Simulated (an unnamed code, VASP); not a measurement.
# SiC (Moissanite) in two plane-wave programs, part 2 of 2

One calculation is typed for both programs; each brings its own data sets and cutoff. How far apart do they land?

VASP 6.6.1 and the unnamed code.

So far: The starting structure; the unnamed code: dielectric response, LDA.

### 3. VASP: dielectric response, LDA

Level of this step: LDA; plane waves and PAW (Si, C) (VASP).

The same cell, functional (in two slightly different forms) and mesh now go to VASP, with its own data sets and cutoff.

Lines of VASP's logs that name or quote its potential files are left out.

INCAR reads:

```
SYSTEM = SiC
PREC = Accurate
ENCUT = 520
EDIFF = 1E-08
NELM = 100
ISMEAR = 0
SIGMA = 0.01
LREAL = .FALSE.
ALGO = Normal
GGA = CA
NBANDS = 14
LWAVE = .FALSE.
LCHARG = .FALSE.
KPAR = 2
LEPSILON = .TRUE.
```

POSCAR reads:

```
SiC
1.0
    3.0639158633      0.0000000000      0.0000000000
   -1.5319579317      2.6534289726      0.0000000000
    0.0000000000      0.0000000000      5.0290029076
Si C
2 2
Direct
    0.6675535197      0.3329622318      0.5046146513
    0.3324464803      0.6670377682      0.0046146513
    0.6689289185      0.3323867002      0.8803853487
    0.3310710815      0.6676132998      0.3803853487
```

KPOINTS reads:

```
Automatic mesh
0
Gamma
8 8 5
0 0 0
```

Potentials, in the order of the species: Si and C (PBE family, release 64).

On the command line:

```console
$ mpirun -np 2 vasp_std
```

Numbers of over 12 decimals in the logs are rounded to 6 here.

Output:

```text
[banner, memory and clock lines left out]
running    2 mpi-ranks, on    1 nodes
 distrk:  each k-point on    1 cores,    2 groups
 distr:  one band on    1 cores,    1 groups

 POSCAR found type information on POSCAR SiC
 POSCAR found :  2 types and       4 ions
|                                                                             |
|               ----> ADVICE to this user running VASP <----                  |
|                                                                             |
|     You enforced a specific xc type in the INCAR file but a different       |
|     [... a line on the potential file left out ...]
|     I HOPE YOU KNOW WHAT YOU ARE DOING!                                     |
|                                                                             |

 LDA part: xc-table for (Slater(with rela. corr.)+CA(PZ))
 , standard interpolation
 POSCAR, INCAR and KPOINTS ok, starting setup
 FFT: planning ... GRIDC
 FFT: planning ... GRID_SOFT
 FFT: planning ... GRID
 WAVECAR not read
 entering main loop
       N       E                     dE             d eps       ncg     rms          rms(c)
DAV:   1     0.260885048348E+02    0.26089E+02   -0.72767E+03  2856   0.102E+03
DAV:   2    -0.342195043611E+02   -0.60308E+02   -0.54664E+02  3898   0.172E+02
DAV:   3    -0.370715315294E+02   -0.28520E+01   -0.28367E+01  4002   0.355E+01
DAV:   4    -0.370985025915E+02   -0.26971E-01   -0.26963E-01  3204   0.415E+00
DAV:   5    -0.370988465127E+02   -0.34392E-03   -0.34389E-03  3972   0.439E-01    0.118E+01
DAV:   6    -0.333256694653E+02    0.37732E+01   -0.88487E+00  3642   0.183E+01    0.503E+00
DAV:   7    -0.332045825962E+02    0.12109E+00   -0.10330E+00  3988   0.635E+00    0.227E+00
DAV:   8    -0.331664292816E+02    0.38153E-01   -0.63978E-02  3378   0.164E+00    0.543E-01
DAV:   9    -0.331623383289E+02    0.40910E-02   -0.75111E-03  3696   0.589E-01    0.111E-01
DAV:  10    -0.331623962205E+02   -0.57892E-04   -0.67468E-04  3540   0.170E-01    0.515E-02
DAV:  11    -0.331623949509E+02    0.12696E-05   -0.20901E-05  3744   0.358E-02    0.198E-02
DAV:  12    -0.331623936432E+02    0.13077E-05   -0.25776E-06  3636   0.990E-03    0.552E-03
DAV:  13    -0.331623934256E+02    0.21756E-06   -0.11941E-06  3798   0.633E-03    0.130E-03
DAV:  14    -0.331623934227E+02    0.29027E-08   -0.48976E-08  3492   0.159E-03
   1 F= -.33162393E+02 E0= -.33162393E+02  d E =-.942166E-63
 Linear response reoptimize wavefunctions to high precision
DAV:   1    -0.331623934230E+02   -0.24329E-09   -0.86120E-10  2784   0.256E-04
DAV:   2    -0.331623934230E+02    0.50022E-11   -0.72251E-11  2166   0.740E-05
 Linear response G [H, r] |phi>, progress :
  Direction:   1
       N       E                     dE             d eps       ncg     rms
RMM:   1    -0.751627865818E+02   -0.75163E+02   -0.28444E+01  7275   0.610E+01
RMM:   2    -0.584663809181E+02    0.16696E+02   -0.55502E+00  4790   0.162E+01
RMM:   3    -0.584965070679E+02   -0.30126E-01   -0.86935E-02  5115   0.186E+00
RMM:   4    -0.584967397245E+02   -0.23266E-03   -0.24174E-03  5522   0.293E-01
RMM:   5    -0.584967583420E+02   -0.18618E-04   -0.95499E-05  5497   0.543E-02
RMM:   6    -0.584967626940E+02   -0.43519E-05   -0.12189E-05  5669   0.121E-02
RMM:   7    -0.584967627747E+02   -0.80726E-07   -0.45486E-06  5599   0.357E-03
RMM:   8    -0.584967628224E+02   -0.47683E-07    0.57562E-06  5426   0.171E-03
RMM:   9    -0.584967627807E+02    0.41669E-07   -0.12876E-05  4628   0.130E-03
RMM:  10    -0.584967627839E+02   -0.31659E-08   -0.18543E-05  4064   0.120E-03
RMM:  11    -0.584967628156E+02   -0.31700E-07   -0.24564E-05  3875   0.116E-03
RMM:  12    -0.584967628178E+02   -0.22343E-08   -0.23028E-05  3704   0.116E-03
RMM:  13    -0.584967627934E+02    0.24444E-07   -0.77624E-06  3401   0.115E-03
 Linear response G [H, r] |phi>, progress :
  Direction:   2
       N       E                     dE             d eps       ncg     rms
RMM:   1    -0.754502919988E+02   -0.75450E+02   -0.32076E+01  7367   0.610E+01
RMM:   2    -0.584653412959E+02    0.16985E+02   -0.56109E+00  4797   0.166E+01
RMM:   3    -0.584962936693E+02   -0.30952E-01   -0.84829E-02  5133   0.190E+00
RMM:   4    -0.584966318056E+02   -0.33814E-03   -0.24752E-03  5522   0.295E-01
RMM:   5    -0.584966341384E+02   -0.23328E-05   -0.73334E-05  5540   0.533E-02
RMM:   6    -0.584966393767E+02   -0.52383E-05   -0.10037E-05  5681   0.116E-02
RMM:   7    -0.584966394120E+02   -0.35318E-07   -0.47220E-06  5639   0.338E-03
RMM:   8    -0.584966393878E+02    0.24147E-07    0.13821E-05  5483   0.167E-03
RMM:   9    -0.584966394336E+02   -0.45765E-07   -0.33735E-05  4667   0.131E-03
RMM:  10    -0.584966394259E+02    0.76805E-08   -0.75843E-06  4052   0.124E-03
RMM:  11    -0.584966394599E+02   -0.33957E-07   -0.32777E-05  3852   0.121E-03
RMM:  12    -0.584966394559E+02    0.40117E-08    0.13418E-05  3682   0.120E-03
 Linear response G [H, r] |phi>, progress :
  Direction:   3
       N       E                     dE             d eps       ncg     rms
RMM:   1    -0.707963530236E+02   -0.70796E+02   -0.23491E+01  7075   0.585E+01
RMM:   2    -0.582118111934E+02    0.12585E+02   -0.44902E+00  4860   0.148E+01
RMM:   3    -0.582531054094E+02   -0.41294E-01   -0.64426E-02  5147   0.165E+00
RMM:   4    -0.582543643297E+02   -0.12589E-02   -0.12448E-03  5371   0.252E-01
[...]
RMM:  12    -0.582544409142E+02   -0.36091E-07    0.10125E-05  3547   0.553E-04
RMM:  13    -0.582544409484E+02   -0.34207E-07   -0.33177E-06  3362   0.550E-04
 Linear response to external field (no local field effect), progress :
  Direction:   1
       N       E                     dE             d eps       ncg     rms          rms(c)
RMM:   1    -0.700543988480E+00   -0.70054E+00   -0.28257E+00  5972   0.365E+00
RMM:   2    -0.717585412006E+00   -0.17041E-01   -0.70706E-03  4853   0.532E-01
RMM:   3    -0.717695865436E+00   -0.11045E-03   -0.13591E-04  4987   0.547E-02
RMM:   4    -0.717698900200E+00   -0.30348E-05   -0.36661E-06  5091   0.889E-03
RMM:   5    -0.717698990936E+00   -0.90735E-07   -0.17314E-07  5085   0.149E-03
RMM:   6    -0.717698995241E+00   -0.43053E-08   -0.34748E-08  4220   0.334E-04
 change of polarisation eV/A/(eV/A) component  1 :     1.435    -0.003     0.011
 dielectric tensor                  component  1 :     7.353    -0.014     0.048
 Linear response to external field (no local field effect), progress :
  Direction:   2
       N       E                     dE             d eps       ncg     rms          rms(c)
RMM:   1    -0.700046825213E+00   -0.70005E+00   -0.28255E+00  6006   0.359E+00
RMM:   2    -0.716546661302E+00   -0.16500E-01   -0.68072E-03  4856   0.521E-01
RMM:   3    -0.716650408419E+00   -0.10375E-03   -0.13192E-04  4988   0.534E-02
RMM:   4    -0.716653351323E+00   -0.29429E-05   -0.35356E-06  5099   0.865E-03
RMM:   5    -0.716653438973E+00   -0.87650E-07   -0.17391E-07  5120   0.146E-03
RMM:   6    -0.716653443305E+00   -0.43321E-08   -0.38558E-08  4213   0.336E-04
 change of polarisation eV/A/(eV/A) component  2 :    -0.003     1.433    -0.073
 dielectric tensor                  component  2 :    -0.014     7.344    -0.321
 Linear response to external field (no local field effect), progress :
  Direction:   3
       N       E                     dE             d eps       ncg     rms          rms(c)
RMM:   1    -0.727505195616E+00   -0.72751E+00   -0.30493E+00  5962   0.352E+00
RMM:   2    -0.745275991303E+00   -0.17771E-01   -0.66853E-03  4913   0.492E-01
RMM:   3    -0.745372926350E+00   -0.96935E-04   -0.12343E-04  4979   0.484E-02
RMM:   4    -0.745375759936E+00   -0.28336E-05   -0.27750E-06  5140   0.760E-03
RMM:   5    -0.745375839794E+00   -0.79858E-07   -0.69289E-08  5087   0.122E-03
RMM:   6    -0.745375844969E+00   -0.51746E-08   -0.22542E-09  3979   0.248E-04
 change of polarisation eV/A/(eV/A) component  3 :     0.011    -0.072     1.491
 dielectric tensor                  component  3 :     0.048    -0.321     7.598
 Linear response to external field, progress :
  Direction:   1
       N       E                     dE             d eps       ncg     rms          rms(c)
RMM:   1    -0.700543988480E+00   -0.70054E+00   -0.28257E+00  9519   0.365E+00
RMM:   2    -0.717585412006E+00   -0.17041E-01   -0.70706E-03  7712   0.532E-01    0.121E+00
RMM:   3    -0.697077235957E+00    0.20508E-01   -0.14441E-02  7825   0.663E-01    0.701E-01
RMM:   4    -0.715086348557E+00   -0.18009E-01   -0.17390E-02  7877   0.730E-01    0.105E-01
RMM:   5    -0.718725293355E+00   -0.36389E-02   -0.43075E-04  8026   0.144E-01    0.123E-02
RMM:   6    -0.718993624050E+00   -0.26833E-03   -0.58260E-06  8424   0.155E-02    0.634E-03
RMM:   7    -0.719067411099E+00   -0.73787E-04   -0.35166E-07  8412   0.389E-03    0.860E-04
RMM:   8    -0.719101335000E+00   -0.33924E-04   -0.99827E-08  8529   0.171E-03    0.168E-04
RMM:   9    -0.719100662921E+00    0.67208E-06   -0.17780E-08  8575   0.337E-04    0.385E-05
RMM:  10    -0.719101314895E+00   -0.65197E-06   -0.30855E-08  6036   0.113E-04    0.157E-05
RMM:  11    -0.719101314864E+00    0.30890E-10    0.38350E-07  4915   0.962E-05    0.291E-06
 change of polarisation eV/A/(eV/A) component  1 :     1.360    -0.003     0.000
 dielectric tensor                  component  1 :     7.019    -0.012     0.000
 Linear response to external field, progress :
  Direction:   2
       N       E                     dE             d eps       ncg     rms          rms(c)
RMM:   1    -0.700046825213E+00   -0.70005E+00   -0.28255E+00  9562   0.359E+00
RMM:   2    -0.716546661302E+00   -0.16500E-01   -0.68072E-03  7708   0.521E-01    0.121E+00
RMM:   3    -0.696101466894E+00    0.20445E-01   -0.14288E-02  7781   0.661E-01    0.700E-01
RMM:   4    -0.714102438553E+00   -0.18001E-01   -0.17483E-02  7904   0.731E-01    0.104E-01
RMM:   5    -0.717739362028E+00   -0.36369E-02   -0.44411E-04  8023   0.146E-01    0.116E-02
RMM:   6    -0.717962031103E+00   -0.22267E-03   -0.62304E-06  8437   0.161E-02    0.586E-03
RMM:   7    -0.718031235590E+00   -0.69204E-04   -0.34788E-07  8400   0.391E-03    0.688E-04
RMM:   8    -0.718055232550E+00   -0.23997E-04   -0.79772E-08  8574   0.148E-03    0.216E-04
RMM:   9    -0.718051725790E+00    0.35068E-05   -0.26085E-08  8524   0.431E-04    0.693E-05
RMM:  10    -0.718053139590E+00   -0.14138E-05    0.51548E-09  7401   0.162E-04    0.155E-05
RMM:  11    -0.718053178814E+00   -0.39224E-07   -0.21754E-07  4982   0.993E-05    0.117E-06
 change of polarisation eV/A/(eV/A) component  2 :    -0.003     1.358    -0.000
 dielectric tensor                  component  2 :    -0.012     7.011    -0.000
 Linear response to external field, progress :
  Direction:   3
       N       E                     dE             d eps       ncg     rms          rms(c)
RMM:   1    -0.727505195616E+00   -0.72751E+00   -0.30493E+00  5962   0.352E+00
RMM:   2    -0.745275991303E+00   -0.17771E-01   -0.66853E-03  4913   0.492E-01    0.122E+00
RMM:   3    -0.726215171811E+00    0.19061E-01   -0.12635E-02  4834   0.635E-01    0.709E-01
RMM:   4    -0.745185128574E+00   -0.18970E-01   -0.16421E-02  4930   0.713E-01    0.101E-01
RMM:   5    -0.748503312146E+00   -0.33182E-02   -0.41088E-04  5032   0.138E-01    0.153E-02
RMM:   6    -0.748846965445E+00   -0.34365E-03   -0.70915E-06  5313   0.168E-02    0.600E-03
RMM:   7    -0.748895510593E+00   -0.48545E-04   -0.22302E-07  5287   0.309E-03    0.195E-03
RMM:   8    -0.748941162876E+00   -0.45652E-04   -0.64025E-08  5375   0.155E-03    0.160E-04
RMM:   9    -0.748942067335E+00   -0.90446E-06   -0.50010E-09  5143   0.216E-04    0.561E-05
RMM:  10    -0.748942000655E+00    0.66680E-07    0.90729E-11  3869   0.823E-05    0.800E-06
 change of polarisation eV/A/(eV/A) component  3 :     0.011    -0.072     1.419
 dielectric tensor                  component  3 :     0.048    -0.318     7.279
 Born effective charges drift removed
```

OUTCAR, selected parts (step 3):

```text
ion  position               nearest neighbor table
   1  0.668  0.333  0.505-   4 1.87   4 1.87   4 1.89   3 1.89   2 3.07   2 3.07   2 3.07   2 3.07
                             2 3.08   2 3.08
   2  0.332  0.667  0.005-   3 1.87   3 1.87   3 1.89   4 1.89   1 3.07   1 3.07   1 3.07   1 3.07
                             1 3.08   1 3.08
   3  0.669  0.332  0.880-   2 1.87   2 1.87   2 1.89   1 1.89
   4  0.331  0.668  0.380-   1 1.87   1 1.87   1 1.89   2 1.89

  LATTYP: Found a hexagonal cell.
 ALAT       =     3.0639158633
 C/A-ratio  =     1.6413645583

 Subroutine GETGRP returns: Found  2 space group operations
 (whereof  1 operations were pure point group operations)

The static configuration has the point symmetry C_1 .
 The point group associated with its full space group is C_2 .

 Found    102 irreducible k-points:

   k-points           NKPTS =    102   k-points in BZ     NKDIM =    102   number of bands    NBANDS=     14

   dimension x,y,z NGX =    24 NGY =   24 NGZ =   40
   dimension x,y,z NGXF=    48 NGYF=   48 NGZF=   80

   ENCUT  =  520.0 eV  38.22 Ry    6.18 a.u.   5.70  5.70  9.35*2*pi/ulx,y,z

   NELECT =      16.0000    total number of electrons

 k-points in reciprocal lattice and weights: Automatic mesh
   0.00000000  0.00000000  0.00000000       0.003
   0.12500000 -0.00000000  0.00000000       0.006
   0.00000000  0.12500000  0.00000000       0.006
  -0.12500000  0.12500000  0.00000000       0.006
   0.25000000 -0.00000000  0.00000000       0.006
   0.00000000  0.25000000  0.00000000       0.006
  -0.25000000  0.25000000  0.00000000       0.006
   0.37500000 -0.00000000  0.00000000       0.006
   0.00000000  0.37500000  0.00000000       0.006
[...]
-0.25000000 -0.37500000  0.40000000       0.013
   0.37500000  0.37500000  0.40000000       0.013

 average (electrostatic) potential at core
       1 -79.7734       2 -79.7734       3 -44.6163       4 -44.6163

  Total       -0.0533757      0.0723351     -0.0016339      0.2162885      0.0000000      0.0000000
  in kB       -2.0916469      2.8346099     -0.0640296      8.4757426      0.0000000      0.0000000
  external PRESSURE =       0.2263111 kB  Pullay stress =       0.0000000 kB

  energy-cutoff  :      520.00
  volume of cell :       40.89
      direct lattice vectors                 reciprocal lattice vectors
     3.063915863  0.000000000  0.000000000     0.326379719  0.188435419  0.000000000
    -1.531957932  2.653428973  0.000000000     0.000000000  0.376870838  0.000000000
     0.000000000  0.000000000  5.029002908     0.000000000  0.000000000  0.198846574

 POSITION                                       TOTAL-FORCE (eV/Angst)
 -----------------------------------------------------------------------------------
      1.53524      0.88349      2.53771        -0.196215      0.056023      0.002470
     -0.00329      1.76994      0.02321         0.196215     -0.056023      0.002470
      1.54034      0.88196      4.42746        -0.214144      0.061245     -0.002470
     -0.00838      1.77146      1.91296         0.214144     -0.061245     -0.002470
 -----------------------------------------------------------------------------------
    total drift:                               -0.000000     -0.000000     -0.000057

 MACROSCOPIC STATIC DIELECTRIC TENSOR (including local field effects in DFT)
 ------------------------------------------------------
           7.018838    -0.012404     0.000000
          -0.012186     7.010644     0.000000
           0.000000     0.000000     7.279385
 ------------------------------------------------------

 PIEZOELECTRIC TENSOR (including local field effects)  for field in x, y, z        (C/m^2)
          XX          YY          ZZ          XY          YZ          ZX
  --------------------------------------------------------------------------------
  x     0.00000     0.00000     0.00000     0.00000     0.00341     0.58943
  y     0.00000     0.00000     0.00000     0.00000     0.59121     0.00320
  z     0.46488     0.46784    -0.80432     0.00495     0.00000     0.00000

 BORN EFFECTIVE CHARGES (including local field effects) (in |e|, cummulative output)
 ---------------------------------------------------------------------------------
 ion    1
    1     2.67691    -0.00046    -0.00418
    2    -0.00044     2.67624     0.00122
    3     0.00841    -0.00253     2.86841
 ion    2
    1     2.67691    -0.00046     0.00418
    2    -0.00044     2.67624    -0.00122
    3    -0.00841     0.00253     2.86841
 ion    3
    1    -2.67691     0.00046    -0.00143
    2     0.00044    -2.67624     0.00039
    3     0.00173    -0.00052    -2.86841
 ion    4
    1    -2.67691     0.00046     0.00143
    2     0.00044    -2.67624    -0.00039
    3    -0.00173     0.00052    -2.86841
```

The PAW data sets were made with PBE, though LDA sets exist; this is a small mismatch.

### 4. Side by side

Known differences besides the PAW data sets themselves: the two LDA forms differ slightly; VASP's response is taken on the typed mesh, the unnamed code refines its own for the field response alone; the cutoff is 420 eV in the unnamed code and 520 eV in VASP; the unnamed code makes its cores anew for this functional, VASP keeps those of its PBE data sets. Total energies have different zeros and are not compared.

Both answers:

| quantity | unnamed code | VASP | difference |
| --- | --- | --- | --- |
| ε∞ xx | 6.91 | 7.02 | -1.51 % |
| ε∞ yy | 6.91 | 7.01 | -1.49 % |
| ε∞ zz | 7.27 | 7.28 | -0.16 % |
| Born charge of Si1 (mean of the diagonal) (e) | 2.75 | 2.74 | +0.01 |
| Born charge of C3 (mean of the diagonal) (e) | -2.75 | -2.74 | -0.01 |

### 5. Results

| Quantity | Value |
| --- | --- |
| difference in ε∞ xx (dielectric response, LDA) | -1.5 % |

The difference in ε∞ xx is -1.5 % (dielectric response, LDA), within the 5 % picked in this series as the mark of a large difference. How closely two codes agree says nothing of how well the functional describes the real material.

[Lines on the potential files, build, host, timing and source positions are cut from VASP's logs without a mark.]

[Logs are printed without paths, hosts, clocks, repeated set-up lines and the standing remarks that a program may print on its own settings, such as how far it seeks lower states.]

[Hosts, paths, dates, database ids (printed as entryN), source tags and the programs' standing remarks are cut or masked in the printed files.]
